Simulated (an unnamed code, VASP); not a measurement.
# TaS2 in two plane-wave programs, part 2 of 2

One calculation is typed for both programs; each brings its own data sets. How far apart do they land? Of the first pair: The structure shown is the start of the unnamed-code relaxation below; VASP solves that cell, so the two are compared at the walk's first step.

VASP 6.6.1 and the unnamed code.

So far: Set-up; the unnamed code: relaxation, PBEsol with D3(BJ).

In doubt: warnings of the run leave room for a lower electronic state (step 2), so energies may not be the lowest and differences between runs may mislead.

## 3. VASP: single point, PBEsol with D3(BJ), start cell, pair 1

Level of this step: PBEsol with D3(BJ), spin-polarised from a ferrimagnetic start; plane waves and PAW (S, Ta_pv) (VASP).

The same cell, functional, mesh and smearing now go to VASP, with its own data sets.

Lines of VASP's logs that name or quote its potential files are left out.

File INCAR:

```
SYSTEM = TaS2
PREC = Accurate
ENCUT = 400
EDIFF = 1E-06
NELM = 200
ISMEAR = -1
SIGMA = 0.02
LREAL = .FALSE.
ALGO = Normal
GGA = PS
IVDW = 12
NBANDS = 49
ISPIN = 2
MAGMOM = 0.02 0.02 -0 -0 0.02 0.02 0.09 -0.02 0.09
LASPH = .TRUE.
LMAXMIX = 4
LORBIT = 11
LWAVE = .FALSE.
LCHARG = .FALSE.
ISIF = 2
GGA_COMPAT = .FALSE.
KPAR = 2
```

File POSCAR:

```
TaS2
1.0
    3.2823350000      0.0000000000      0.0000000000
    1.6304850000      2.8487260000      0.0000000000
    0.0000000000      0.0000000000     41.8380000000
S Ta
6 3
Direct
    0.2379999143      0.2380000744      0.8207371289
    0.2379999143      0.2380000744      0.7170514843
    0.7379999143      0.7380000744      0.5518428223
    0.7379999143      0.7380000744      0.4481571777
    0.2379999143      0.2380000744      0.2829485157
    0.2379999143      0.2380000744      0.1792628711
    0.5800001358      0.5799999719      0.7688943066
    0.0800001358      0.0799999719      0.5000000000
    0.5800001358      0.5799999719      0.2311056934
```

File KPOINTS:

```
Automatic mesh
0
Gamma
8 8 1
0 0 0
```

The projector-augmented-wave data sets are S and Ta_pv (PBE family, release 64).

On the command line:

```bash
mpirun -np 2 vasp_std
```

Numbers of over 12 decimals in the logs are rounded to 6 here.

The program printed:

```text
[banner, memory and clock lines left out]
running    2 mpi-ranks, on    1 nodes
 distrk:  each k-point on    1 cores,    2 groups
 distr:  one band on    1 cores,    1 groups

 POSCAR found type information on POSCAR S Ta
 POSCAR found :  2 types and       9 ions
|                                                                             |
|               ----> ADVICE to this user running VASP <----                  |
|                                                                             |
|     You enforced a specific xc type in the INCAR file but a different       |
|     [... a line on the potential file left out ...]
|     I HOPE YOU KNOW WHAT YOU ARE DOING!                                     |
|                                                                             |

 LDA part: xc-table for (Slater+PW92), standard interpolation
 POSCAR, INCAR and KPOINTS ok, starting setup
 FFT: planning ... GRIDC
 FFT: planning ... GRID_SOFT
 FFT: planning ... GRID
 WAVECAR not read
 entering main loop
       N       E                     dE             d eps       ncg     rms          rms(c)
DAV:   1     0.395380077557E+03    0.39538E+03   -0.28377E+04  5108   0.945E+02
DAV:   2    -0.305179611009E+02   -0.42590E+03   -0.41386E+03  5262   0.235E+02
DAV:   3    -0.673545770482E+02   -0.36837E+02   -0.35583E+02  5000   0.629E+01
DAV:   4    -0.688554268518E+02   -0.15008E+01   -0.14695E+01  5494   0.130E+01
DAV:   5    -0.689008947263E+02   -0.45468E-01   -0.45398E-01  5563   0.233E+00    0.194E+01
DAV:   6    -0.693879292496E+02   -0.48703E+00   -0.34939E+01  5568   0.217E+01    0.166E+01
DAV:   7    -0.642352145236E+02    0.51527E+01   -0.19730E+01  5406   0.164E+01    0.715E+00
DAV:   8    -0.110664395803E+03   -0.46429E+02   -0.10255E+02  5941   0.129E+01    0.287E+01
DAV:   9    -0.632794588584E+02    0.47385E+02   -0.24773E+02  5446   0.943E+00    0.553E+00
DAV:  10    -0.633349931208E+02   -0.55534E-01   -0.77150E+00  5096   0.571E+00    0.367E+00
DAV:  11    -0.628413180932E+02    0.49368E+00   -0.19223E+00  5404   0.290E+00    0.268E+00
DAV:  12    -0.625711610311E+02    0.27016E+00   -0.13095E-01  5360   0.114E+00    0.175E+00
DAV:  13    -0.625103436566E+02    0.60817E-01   -0.27030E-02  5332   0.573E-01    0.127E+00
DAV:  14    -0.625256902619E+02   -0.15347E-01   -0.12960E-02  5475   0.266E-01    0.129E+00
[...]
DAV:  51    -0.624680661593E+02   -0.29311E-05   -0.34288E-07  2440   0.232E-03    0.259E-03
DAV:  52    -0.624680695493E+02   -0.33900E-05   -0.43191E-07  2495   0.219E-03    0.226E-03
DAV:  53    -0.624680712692E+02   -0.17199E-05   -0.13044E-07  2296   0.117E-03    0.158E-03
DAV:  54    -0.624680724849E+02   -0.12156E-05   -0.40384E-08  2184   0.635E-04    0.952E-04
DAV:  55    -0.624680738713E+02   -0.13864E-05   -0.28028E-08  2232   0.546E-04    0.420E-04
DAV:  56    -0.624680750786E+02   -0.12073E-05   -0.14663E-08  2216   0.335E-04    0.229E-04
DAV:  57    -0.624680760929E+02   -0.10143E-05   -0.16693E-08  2248   0.337E-04    0.459E-04
DAV:  58    -0.624680764036E+02   -0.31075E-06   -0.36060E-09  2184   0.173E-04
   1 F= -.64467632E+02 E0= -.64456529E+02  d E =-.222065E-01  mag=     0.7516
```

OUTCAR, selected parts (step 3):

```text
ion  position               nearest neighbor table
   1  0.238  0.238  0.821-   7 2.87   7 2.87   7 2.91
   2  0.238  0.238  0.717-   7 2.87   7 2.87   7 2.91
   3  0.738  0.738  0.552-   8 2.87   8 2.87   8 2.91
   4  0.738  0.738  0.448-   8 2.87   8 2.87   8 2.91
   5  0.238  0.238  0.283-   9 2.87   9 2.87   9 2.91
   6  0.238  0.238  0.179-   9 2.87   9 2.87   9 2.91
   7  0.580  0.580  0.769-   1 2.87   2 2.87   1 2.87   2 2.87   1 2.91   2 2.91
   8  0.080  0.080  0.500-   3 2.87   4 2.87   3 2.87   4 2.87   3 2.91   4 2.91
   9  0.580  0.580  0.231-   5 2.87   6 2.87   5 2.87   6 2.87   5 2.91   6 2.91

  LATTYP: Found a base centered orthorhombic cell.
 ALAT       =     3.2929998855
 B/A-ratio  =     1.7245673018
 C/A-ratio  =    12.7051325403

 Subroutine GETGRP returns: Found  4 space group operations
 (whereof  4 operations were pure point group operations)

The static configuration has the point symmetry C_2v.

 Found     21 irreducible k-points:

   k-points           NKPTS =     21   k-points in BZ     NKDIM =     21   number of bands    NBANDS=     49

   dimension x,y,z NGX =    24 NGY =   24 NGZ =  280
   dimension x,y,z NGXF=    48 NGYF=   48 NGZF=  560

   ENCUT  =  400.0 eV  29.40 Ry    5.42 a.u.   5.35  5.35 68.23*2*pi/ulx,y,z

   NELECT =      69.0000    total number of electrons

 k-points in reciprocal lattice and weights: Automatic mesh
   0.00000000  0.00000000  0.00000000       0.016
   0.12500000  0.00000000  0.00000000       0.062
   0.25000000  0.00000000  0.00000000       0.062
   0.37500000 -0.00000000  0.00000000       0.062
   0.50000000  0.00000000  0.00000000       0.031
   0.12500000  0.12500000  0.00000000       0.031
   0.25000000  0.12500000  0.00000000       0.062
   0.37500000  0.12500000  0.00000000       0.062
   0.50000000  0.12500000  0.00000000       0.062
[...]
-0.37500000  0.37500000  0.00000000       0.031
   0.50000000  0.50000000  0.00000000       0.016

 average (electrostatic) potential at core
       1 -92.3719       2 -92.3721       3 -92.3607       4 -92.3607       5 -92.3721
       6 -92.3719       7 -44.4805       8 -44.4477       9 -44.4805

 E-fermi :  -1.1616

 spin component 1
 k-point     1 :       0.0000    0.0000    0.0000
  band No.  band energies     occupation
    ...
     26      -1.4498      1.00000
     27      -1.4353      1.00000
     28      -1.4353      1.00000
     29      -1.3597      0.99995
     30      -1.3468      0.99990
     31      -0.7431      0.00000
     32      -0.7431      0.00000
     33      -0.6666      0.00000
     34      -0.5641      0.00000
     35      -0.5640      0.00000
    ...

 k-point     2 :       0.1250    0.0000    0.0000
  band No.  band energies     occupation
    ...
     29      -1.4315      1.00000
     30      -1.3545      0.99994
     31      -1.2814      0.99751
     32      -1.2814      0.99751
     33      -1.1926      0.82482
     34      -0.9124      0.00000
     35      -0.9124      0.00000
     36      -0.8334      0.00000
     37       0.1338      0.00000
     38       0.1338      0.00000
    ...

 k-point     3 :       0.2500    0.0000    0.0000
  band No.  band energies     occupation
    ...
     29      -1.8987      1.00000
     30      -1.8255      1.00000
     31      -1.4949      1.00000
     32      -1.4949      1.00000
     33      -1.4187      1.00000
     34      -1.1108      0.07319
     35      -1.1108      0.07319
     36      -1.0216      0.00091
     37      -0.1132      0.00000
     38      -0.1130      0.00000
    ...

 k-point     4 :       0.3750   -0.0000    0.0000
  band No.  band energies     occupation
    ...
     31      -1.9455      1.00000
     32      -1.9455      1.00000
     33      -1.8705      1.00000
     34      -1.1985      0.86371
     35      -1.1985      0.86370
     36      -1.1095      0.06877
     37       0.8557      0.00000
     38       0.8558      0.00000
     39       0.9182      0.00000
     40       1.4728      0.00000
    ...

 k-point     5 :       0.5000    0.0000    0.0000
  band No.  band energies     occupation
    ...
     32      -2.0068      1.00000
     33      -1.9331      1.00000
     34      -1.2724      0.99609
     35      -1.2724      0.99609
     36      -1.1835      0.74993
     37       1.4085      0.00000
     38       1.4085      0.00000
     39       1.4499      0.00000
     40       1.5196      0.00000
     41       1.5196      0.00000
    ...

 k-point     6 :       0.1250    0.1250    0.0000
  band No.  band energies     occupation
    ...
     29      -1.3523      0.99993
     30      -1.2915      0.99849
     31      -1.2915      0.99849
     32      -1.2717      0.99595
     33      -1.2023      0.88467
     34      -1.0330      0.00161
     35      -1.0330      0.00161
     36      -0.9579      0.00004
     37       0.1957      0.00000
     38       0.1958      0.00000
    ...

 Edisp (eV)   -1.99956

  Total     -23.24747   -23.69991   -53.74743     0.39525     0.00000     0.00000
  in kB     -95.20983   -97.06281  -220.12217     1.61876     0.00000     0.00000
  external pressure =     -137.46 kB  Pullay stress =        0.00 kB

  energy-cutoff  :      400.00
  volume of cell :      391.21
      direct lattice vectors                 reciprocal lattice vectors
     3.282335000  0.000000000  0.000000000     0.304661163 -0.174374600  0.000000000
     1.630485000  2.848726000  0.000000000     0.000000000  0.351034111  0.000000000
     0.000000000  0.000000000 41.838000000     0.000000000  0.000000000  0.023901716

 POSITION                                       TOTAL-FORCE (eV/Angst)
 -----------------------------------------------------------------------------------
      1.16925      0.67800     34.33800         0.011528      0.006685     -4.104498
      1.16925      0.67800     30.00000         0.011539      0.006691      4.094925
      3.62566      2.10236     23.08800         0.001538      0.000892     -4.093560
      3.62566      2.10236     18.75000         0.001538      0.000892      4.093560
      1.16925      0.67800     11.83800         0.011539      0.006691     -4.094925
      1.16925      0.67800      7.50000         0.011528      0.006685      4.104498
      2.84944      1.65226     32.16900        -0.023177     -0.013439     -0.005337
      0.39303      0.22790     20.91900        -0.002856     -0.001656      0.000000
      2.84944      1.65226      9.66900        -0.023177     -0.013439      0.005337
 -----------------------------------------------------------------------------------
    total drift:                               -0.000130     -0.000797     -0.000000

  FREE ENERGIE OF THE ION-ELECTRON SYSTEM (eV)
  ---------------------------------------------------
  free  energy   TOTEN  =       -64.4676318039 eV

  energy  without entropy=      -64.4454253106  energy(sigma->0) =      -64.45652856

 total charge
# of ion       s       p       d       tot
------------------------------------------
    1        1.379   2.136   0.000   3.515
    2        1.379   2.136   0.000   3.515
    3        1.379   2.135   0.000   3.514
    4        1.379   2.135   0.000   3.514
    5        1.379   2.136   0.000   3.515
    6        1.379   2.136   0.000   3.515
    7        0.264   6.083   2.060   8.408
    8        0.264   6.083   2.063   8.409
    9        0.264   6.083   2.060   8.408
--------------------------------------------------
tot          9.067  31.063   6.184  46.313

 magnetization (x)
# of ion       s       p       d       tot
------------------------------------------
    1        0.002   0.083   0.000   0.085
    2        0.002   0.083   0.000   0.085
    3        0.000   0.000   0.000   0.000
    4        0.000   0.000   0.000   0.000
    5        0.002   0.083   0.000   0.085
    6        0.002   0.083   0.000   0.085
    7        0.002   0.003   0.067   0.072
    8       -0.000  -0.000  -0.000  -0.000
    9        0.002   0.003   0.067   0.072
--------------------------------------------------
tot          0.013   0.337   0.133   0.484

[... 6 further parts left out ...]
```

The PAW data sets were made with PBE, which is usual practice but a small mismatch for other functionals.

## 4. Differences

Known differences besides the potentials themselves: VASP starts from the moments at which the unnamed code ended; the data sets hold 75 valence electrons in the unnamed code (on its default PAW (the set named soft_2) files) and 69 in VASP; the cutoff is 420 eV in the unnamed code and 400 eV in VASP; the unnamed code makes its cores anew for this functional, VASP keeps those of its PBE data sets. Total energies have different zeros and are not compared.

Forces (eV/Å; atoms numbered as in POSCAR):

| atom | unnamed code x, y, z | VASP x, y, z |
| --- | --- | --- |
| S1 | 0.011, 0.006, -4.106 | 0.012, 0.007, -4.104 |
| S2 | 0.011, 0.006, 4.096 | 0.012, 0.007, 4.095 |
| S3 | 0.011, 0.006, -4.097 | 0.002, 0.001, -4.094 |
| S4 | 0.011, 0.006, 4.097 | 0.002, 0.001, 4.094 |
| S5 | 0.011, 0.006, -4.096 | 0.012, 0.007, -4.095 |
| S6 | 0.011, 0.006, 4.106 | 0.012, 0.007, 4.104 |
| Ta7 | -0.022, -0.013, -0.005 | -0.023, -0.013, -0.005 |
| Ta8 | -0.022, -0.013, 0.000 | -0.003, -0.002, 0.000 |
| Ta9 | -0.022, -0.013, 0.005 | -0.023, -0.013, 0.005 |

The forces differ by 5.4 meV/Å r.m.s., which is 0.3 % of the r.m.s. force of 1.932 eV/Å (both taken over all components). Moments aren't recorded for both runs of this pair, so they may hold unlike magnetic states. Where the cell holds vacuum, a pressure given here is an average over it and none of the material.

## 5. The unnamed code: relaxation, PBEsol with D3(BJ)

This run makes the geometry at which the two programs are then compared.

The structure compared here is the end of the unnamed-code relaxation.

This is the run of step 2 again, met here at its other cell.

## 6. VASP: single point, PBEsol with D3(BJ), cell relaxed in part, pair 2

The same cell, functional, mesh and smearing now go to VASP, with its own data sets.

Changes to INCAR since step 3:

```diff
@@ -2,3 +2,3 @@
 PREC = Accurate
-ENCUT = 400
+ENCUT = 500
 EDIFF = 1E-06
```

File POSCAR:

```
TaS2
1.0
    3.2628322240      0.0061223829      0.0000000000
    1.6261107661      2.8287586291      0.0000000000
    0.0000000000      0.0000000000     41.8380000000
S Ta
6 3
Direct
    0.1850955826      0.1850955826      0.6753255495
    0.1849877974      0.1849877974      0.6005287214
    0.8525881267      0.8525881267      0.5372908076
    0.8525881267      0.8525881267      0.4627091924
    0.1849877974      0.1849877974      0.3994712786
    0.1850955826      0.1850955826      0.3246744505
    0.5183929993      0.5183929993      0.6377159026
    0.1858709881      0.1858709881      0.5000000000
    0.5183929993      0.5183929993      0.3622840974
```

KPOINTS is that of step 3.

On the command line:

```bash
mpirun -np 2 vasp_std
```

The program printed:

```text
[banner, memory and clock lines left out]
running    2 mpi-ranks, on    1 nodes
[...]
[... a notice as in an earlier step ...]

 LDA part: xc-table for (Slater+PW92), standard interpolation
 POSCAR, INCAR and KPOINTS ok, starting setup
[...]
entering main loop
       N       E                     dE             d eps       ncg     rms          rms(c)
DAV:   1     0.503326716150E+03    0.50333E+03   -0.32091E+04  5076   0.113E+03
DAV:   2    -0.328136366047E+02   -0.53614E+03   -0.52144E+03  5398   0.269E+02
DAV:   3    -0.763446677860E+02   -0.43531E+02   -0.42781E+02  4912   0.725E+01
DAV:   4    -0.777800799567E+02   -0.14354E+01   -0.14251E+01  5631   0.141E+01
[...]
DAV:  38    -0.737509963306E+02   -0.12748E-05   -0.33106E-08  2173   0.540E-04    0.216E-03
DAV:  39    -0.737509976863E+02   -0.13557E-05   -0.59409E-08  2604   0.531E-04    0.186E-03
DAV:  40    -0.737509983728E+02   -0.68653E-06   -0.15714E-07  3015   0.870E-04
   1 F= -.76886899E+02 E0= -.76881995E+02  d E =-.980675E-02  mag=     0.4100
```

OUTCAR, selected parts (step 6):

```text
 Edisp (eV)   -3.13590

  Total       0.13639     0.13239     0.22634     0.00349     0.00000     0.00000
  in kB       0.56649     0.54989     0.94012     0.01450     0.00000     0.00000
  external pressure =        0.69 kB  Pullay stress =        0.00 kB

 POSITION                                       TOTAL-FORCE (eV/Angst)
 -----------------------------------------------------------------------------------
      0.90492      0.52472     28.25427        -0.000953     -0.000553      0.026036
      0.90439      0.52442     25.12492         0.003524      0.002043     -0.022995
      4.16825      2.41699     22.47917        -0.002082     -0.001208      0.023978
      4.16825      2.41699     19.35883        -0.002082     -0.001208     -0.023978
      0.90439      0.52442     16.71308         0.003524      0.002043      0.022995
      0.90492      0.52472     13.58373        -0.000953     -0.000553     -0.026036
      2.53439      1.46958     26.68076        -0.001641     -0.000952      0.004041
      0.90871      0.52692     20.91900         0.002306      0.001337      0.000000
      2.53439      1.46958     15.15724        -0.001641     -0.000952     -0.004041
 -----------------------------------------------------------------------------------
    total drift:                               -0.000614     -0.000356     -0.000000

  FREE ENERGIE OF THE ION-ELECTRON SYSTEM (eV)
  ---------------------------------------------------
  free  energy   TOTEN  =       -76.8868987992 eV

  energy  without entropy=      -76.8770920519  energy(sigma->0) =      -76.88199543

 magnetization (x)
# of ion       s       p       d       tot
------------------------------------------
    1        0.000   0.011   0.000   0.011
    2        0.001   0.013   0.000   0.013
    3        0.000  -0.002   0.000  -0.002
    4        0.000  -0.002   0.000  -0.002
    5        0.001   0.013   0.000   0.013
    6        0.000   0.011   0.000   0.011
    7        0.002   0.006   0.114   0.121
    8       -0.000  -0.002  -0.026  -0.028
    9        0.002   0.006   0.114   0.121
--------------------------------------------------
tot          0.006   0.052   0.201   0.260

[... 1 part as in an earlier step ...]

[... 2 further parts left out ...]
[key lines of the parts left out:]
E-fermi :  -1.2232
```

## 7. Side by side

What differs besides the data sets and the points named for the pairs above, as far as they apply: the data sets hold 75 valence electrons in the unnamed code (on its default PAW (the set named soft_2) files) and 69 in VASP; the cutoff is 420 eV in the unnamed code and 500 eV in VASP; the unnamed code's pressure holds a Pulay correction, VASP's none; site moments are counted in spheres of each program's own size. Total energies have different zeros and are not compared.

Both answers:

| quantity | unnamed code | VASP | difference |
| --- | --- | --- | --- |
| pressure (GPa) | 0.01 | 0.07 | -0.06 |
| total moment (μB) | 0.42 | 0.41 | +0.01 |
| moment on Ta7 (μB) | 0.09 | 0.12 | -0.03 |
| moment on Ta9 (μB) | 0.09 | 0.12 | -0.03 |

The largest component of a force difference here is 23 meV/Å. Where the cell holds vacuum, a pressure given here is an average over it and none of the material.

## 8. Summary of results

```
r.m.s. force difference (single point, PBEsol with D3(BJ), start cell, pair 1)              : 0.28 % of the r.m.s. force
difference in total moment (single point, PBEsol with D3(BJ), cell relaxed in part, pair 2) : 0.0081 μB
r.m.s. force difference (single point, PBEsol with D3(BJ), cell relaxed in part, pair 2)    : 10 meV/Å
```

The r.m.s. force difference is 10 meV/Å (single point, PBEsol with D3(BJ), cell relaxed in part, pair 2), within the 12 meV/Å picked in this series as the mark of a large difference. The data sets hold unlike numbers of valence electrons (75 in the unnamed code and 69 in VASP), so part of the differences may come from the potentials. Such differences can come from data sets, numerical settings and the points named under the comparisons, not from the functional's error against experiment.

[Lines on the potential files, build, host, timing and source positions are cut from VASP's logs without a mark.]

[Logs are printed without paths, hosts, clocks, repeated set-up lines and the standing remarks that a program may print on its own settings, such as how far it seeks lower states.]

[Hosts, paths, dates, database ids (printed as entryN), source tags and the programs' standing remarks are cut or masked in the printed files.]

[VASP runs that did not converge can be left out without a line of their own.]
